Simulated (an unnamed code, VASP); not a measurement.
**PtSe2 (Sudovikovite): VASP beside the unnamed code**

One calculation is typed for both programs; each brings its own data sets. How far apart do they land? The cell is taken from a series of runs on this material, whose earlier steps may have relaxed, scaled, displaced or heated it; both programs get it as it stands.

Main program and level: unnamed code; plane waves, with VASP 6.6.1 beside it; PBE with D3(BJ).

## Step 1: The starting structure

The structure is trigonal, space group P-3m1 (No. 164). The conventional cell has a = 3.772 Å, b = 3.772 Å, c = 4.819 Å, α = 90.00°, β = 90.00°, γ = 120.00°. Nearest to Pt lie 6 Se at 2.53 Å. Se has 3 Pt at 2.53 Å nearest. Farther neighbours and most contacts between anions are not listed.

## Step 2: unnamed code: zone-centre phonons, PBE with D3(BJ)

The unnamed code runs on its PAW soft_1 files.

Second derivatives magnify differences that forces hide, and they need a tight electronic threshold.

File input.yaml:

```yaml
crystal:
  lattice:
    - [3.7715927782, 0.0, 0.0]
    - [-1.8857963891, 3.2662951586, 0.0]
    - [0.0, 0.0, 4.819081579]
  atoms:
    - { symbol: Pt, position: [0.0, 0.0, 0.0] }
    - { symbol: Se, position: [0.3333333333, 0.6666666667, 0.265632134] }
    - { symbol: Se, position: [0.6666666667, 0.3333333333, 0.734367866] }
kpoints:
  mp_grid: { grid: [15, 15, 8] }
hamiltonian:
  xc: pbe
  dispersion: d3bj
  pseudopotentials: { kind: paw, paw: { folder: soft_1 } }
scf:
  occupations: { method: methfessel_paxton, width: 0.2 }
output:
  eigenvalues: true
phonons:
  method: dfpt
```

Run with:

```sh
$ dft run input.yaml --threads 8 --pin off --max-ram 16384MiB --backend cpu --events-out ev --progress --plain --runs-dir out
```

Numbers of over 12 decimals in the logs are rounded to 6 here.

What it wrote:

```text
Engine: dft, aarch64-unknown-linux-gnu
Pseudopotentials: kind: paw
Pseudopotential: Pt, paw, valence charge 18, recommended cutoff 420 eV (normal), soft_1/Pt.paw
Pseudopotential: Se, paw, valence charge 16, recommended cutoff 420 eV (normal), soft_1/Se.paw
Functional definition: PBE
  parameter kappa = 0.804
  parameter beta = 0.066725
  exchange = pbe_x(kappa = kappa, mu = beta*pi^2/3)
  correlation = pbe_c(beta = beta)
Crystal: 3 atoms, lattice volume = 59.367 Å³
Basis set: ecut = 420 eV, 1169 PW (Γ), exchange–correlation on 54×54×72 points (8 copies of the dense FFT grid, shifted against one another)
Bands: 30, of which v1, the nominal top of the filled ones, is band 25 counted from 1 (24 counted from 0)
Symmetry: 12 space group operations
k-points: 488 of 1800 (irreducible under 2 space group operations, time reversal used)
Non-local potential: Pt, projectors of the file, l = 0: 3, l = 1: 2, l = 2: 2, l = 3: 1
Non-local potential: Se, projectors of the file, l = 0: 2, l = 1: 2, l = 2: 3, l = 3: 1
PAW form: soft (Blöchl's): semilocal exchange-correlation on the pseudo side does not see the compensation charge
PAW one-centre angular grid: Pt, 590 points (default); XC on 64 Gauss nodes
PAW one-centre angular grid: Se, 590 points (default); XC on 64 Gauss nodes
Initial density: superposition of atomic densities (chi_scale 0.1, normalization cell, long waves kept (reshape's long-wave potential 0.01 eV rms))
Initial wavefunctions: pseudopotential atomic-orbital guess
Functional: x = pbe(κ = 0.804, μ = 0.219515), c = pbe(β = 0.066725)
SCF iter   1: F=—  HF=-23465.588183 eV  |F-HF|=—  |Δ(HF+E_count)|=         —  Δρ=4.84e-2  dr2=6.82e-1  ethr=3.10e-3  ⟨swp⟩=5.0  Hψ=52980  notcnv=0
preconditioner: auto → Kerker (q_TF=auto, 2.651 Å⁻¹)  [metal: Δε(μ)=0.015 eV  Ē_g=10.046 eV  σ=0.200 eV  W_gap=0.06  n_scr=22 (ndim 8)  ℏωp=22.6 eV  f_vac=0.008  D(μ)=0.60/eV (n_scr^D=2)]
SCF iter   2: F=—  HF=-23465.487160 eV  |F-HF|=—  |Δ(HF+E_count)|=   1.01e-1  S|Δr|=    0.00e0  Δρ=2.49e-2  dr2=2.17e-1  ethr=1.36e-3  ⟨swp⟩=2.0  Hψ=20618  notcnv=0  defer=153
SCF iter   3: F=—  HF=-23465.451542 eV  |F-HF|=—  |Δ(HF+E_count)|=   3.56e-2  S|Δr|=    0.00e0  Δρ=8.27e-3  dr2=3.53e-2  ethr=4.34e-4  ⟨swp⟩=2.0  Hψ=16400  notcnv=0  defer=153
SCF iter   4: F=—  HF=-23465.446359 eV  |F-HF|=—  |Δ(HF+E_count)|=   5.18e-3  S|Δr|=    0.00e0  Δρ=1.55e-3  dr2=3.56e-3  ethr=7.05e-5  ⟨swp⟩=3.0  Hψ=28412  notcnv=0  defer=153
SCF iter   5: F=—  HF=-23465.446248 eV  |F-HF|=—  |Δ(HF+E_count)|=   1.11e-4  S|Δr|=    0.00e0  Δρ=8.09e-4  dr2=8.21e-4  ethr=7.12e-6  ⟨swp⟩=2.0  Hψ=24731  notcnv=0  defer=153
SCF iter   6: F=—  HF=-23465.446054 eV  |F-HF|=—  |Δ(HF+E_count)|=   1.94e-4  S|Δr|=    0.00e0  Δρ=3.00e-4  dr2=9.56e-5  ethr=1.64e-6  ⟨swp⟩=2.0  Hψ=24746  notcnv=0  defer=153
SCF iter   7: F=—  HF=-23465.446075 eV  |F-HF|=—  |Δ(HF+E_count)|=   2.18e-5  S|Δr|=    0.00e0  Δρ=7.46e-5  dr2=4.64e-6  ethr=1.91e-7  ⟨swp⟩=2.0  Hψ=19869  notcnv=0  defer=153
SCF iter   8: F=—  HF=-23465.446084 eV  |F-HF|=—  |Δ(HF+E_count)|=   8.26e-6  S|Δr|=    0.00e0  Δρ=3.32e-5  dr2=1.03e-6  ethr=9.27e-9  ⟨swp⟩=2.0  Hψ=24893  notcnv=0  defer=153
SCF iter   9: F=—  HF=-23465.446084 eV  |F-HF|=—  |Δ(HF+E_count)|=   4.32e-7  S|Δr|=    0.00e0  Δρ=1.26e-5  dr2=1.18e-7  ethr=2.07e-9  ⟨swp⟩=2.0  Hψ=19703  notcnv=0  defer=153
SCF iter  10: F=—  HF=-23465.446084 eV  |F-HF|=—  |Δ(HF+E_count)|=   4.90e-8  S|Δr|=    0.00e0  Δρ=5.05e-6  dr2=1.36e-8  ethr=2.37e-10  ⟨swp⟩=2.0  Hψ=19133  notcnv=0  defer=153
SCF iter  11: F=—  HF=-23465.446084 eV  |F-HF|=—  |Δ(HF+E_count)|=   1.04e-8  S|Δr|=    0.00e0  Δρ=1.34e-6  dr2=7.20e-10  ethr=2.72e-11  ⟨swp⟩=2.0  Hψ=20171  notcnv=0  defer=153
SCF iter  12: F=—  HF=-23465.446084 eV  |F-HF|=—  |Δ(HF+E_count)|=  8.48e-10  S|Δr|=    0.00e0  Δρ=5.93e-7  dr2=1.25e-10  ethr=1.44e-12  ⟨swp⟩=2.0  Hψ=20240  notcnv=0  defer=153
SCF iter  13: F=-23465.446084 eV  HF=-23465.446084 eV  |F-HF|=0.00e0  |Δ(HF+E_count)|=  9.82e-11  S|Δr|=    0.00e0  Δρ=1.29e-7  dr2=8.76e-12  ethr=1.00e-12  ⟨swp⟩=6.2  Hψ=75149  notcnv=0
SCF 1 converged in 13 iterations: F = -23465.446084 eV  dr2 = 8.76e-12
  greatest PAW one-centre occupation: 1.000 electrons in one spin orbital (limit 2), on the Pt atom at site 0 (counted from 0), in its partial waves of l = 0
DFPT response loops at Γ: preconditioner auto → Kerker (q_TF=auto, 2.651 Å⁻¹) (partly filled bands, converged f_vac=0.021); β = 1.00, the filter's whole step (`scf.mixing.beta` (0.50) is not read by the response loops under this deck's `scf.mixing.preconditioner`; to damp them name `kerker` or `kerker_dos`, under which they read `scf.mixing.beta`, and type it under 1.00, their step now; both keys bind the ground state too); Broyden in place of MSR1
SCF converged after 13 iterations
Stability not checked: this state was not tested for a lower state beside it, because cold or Methfessel-Paxton smearing, or corrected tetrahedra, fill the levels in a way that the test cannot read (fill_not_monotonic; see scf.lower_state_search)
Free energy (F): -23465.446084 eV
Harris-Foulkes:  -23465.446084 eV  (|F-HF|=0.00e0)
Internal energy: -23465.447569 eV  (E = F + TS)
E sigma→0 (E₀):  -23465.446455 eV
Entropy (-TS):   0.001485 eV (0.495 meV/atom)
Fermi energy:    13.309763 eV
--- Per-component energies (eV) ---
  E_band       = -953.341779
  E_kinetic    = 817.935616
  E_local      = -6881.260721  (includes V_loc(G=0)·N_el)
  E_nonlocal   = -503.947849
  E_hartree    = 3381.143842
  E_xc         = -403.086490
  E_vxc        = -452.998076  (∫ρ·V_xc dr)
  E_paw        = -13744.675529  (= ΣΔE_a)
  E_vpaw       = -695.358846  (= ΣTr[D̂ρ^β])
  E_aug_tail   = 0.000371  (compensation charges beyond the density's cutoff)
  E_ewald      = -6130.085310
  E_disp       = -1.471500  (pairwise vdW)
  E_smearing   = 0.001485  (= −TS)
  E_closure    = 0.000000  (closes the sum)
  Σ components = -23465.446084   (vs F -23465.446084, Δ=0.00e0)
--- Band table (eV; the first three rows and the last of 488) ---
  k-point 0: bands = [... 21 lower, 10.8524, 12.3171, 12.3171, 14.1069, 14.3909, 14.3909, 16.6860, 17.4333, ... 1 higher]
  k-point 1: bands = [... 21 lower, 10.8435, 12.1860, 12.1860, 13.6421, 14.5843, 14.5843, 16.8446, 17.8870, ... 1 higher]
  k-point 2: bands = [... 21 lower, 10.7974, 11.9189, 11.9189, 12.7147, 15.0225, 15.0225, 17.3211, 18.7486, ... 1 higher]
  k-point 487: bands = [... 21 lower, 10.0610, 10.2665, 10.8311, 12.0399, 14.0680, 14.5824, 17.9682, 20.3398, ... 1 higher]
--- Phonons (Γ-DFPT): 4 representative perturbations + reference, on 488 of 1800 k-points (Σ response iterations 12) ---
  k mesh reduced under 2 symmetry operations, with k and −k counted as one. Each operation leaves every solved perturbation unchanged. A smaller set is not used because it would not reduce the number of displacements times k-points to solve
  ASR residual: 3.294e-5 → 0.000e0 eV/Å²; symmetrization residual: 1.549e-5 eV/Å²
  pairwise dispersion correction: d3bj (s6 = 1.0, s8 = 0.7875, a1 = 0.4289, a2_bohr = 4.4407), with the weights of each atom's references fixed at the reference crystal's, and the forces and stress that the weights' published response gives there kept as a pressure on the atom's counted neighbours (hamiltonian.dispersion)
  ASR residual per site (eV/Å²): 1.43e-5 3.29e-5 3.29e-5
  Γ frequencies (cm⁻¹): 0.00 0.00 0.00 160.82 160.82 204.97 211.76 211.76 216.67
  non-analytic LO–TO correction: not included (Born effective charges unavailable; polar crystals: no LO–TO splitting at Γ)
```

The job ended after 65 s (8 threads of Arm Neoverse V1, shared host; peak memory 2.7 GiB).

(Part 1 of 2 ends here.)

[Lines on the potential files, build, host, timing and source positions are cut from VASP's logs without a mark.]

[Logs are printed without paths, hosts, clocks, repeated set-up lines and the standing remarks that a program may print on its own settings, such as how far it seeks lower states.]

[Hosts, paths, dates, database ids (printed as entryN), source tags and the programs' standing remarks are cut or masked in the printed files.]

[VASP runs that did not converge can be left out without a line of their own.]
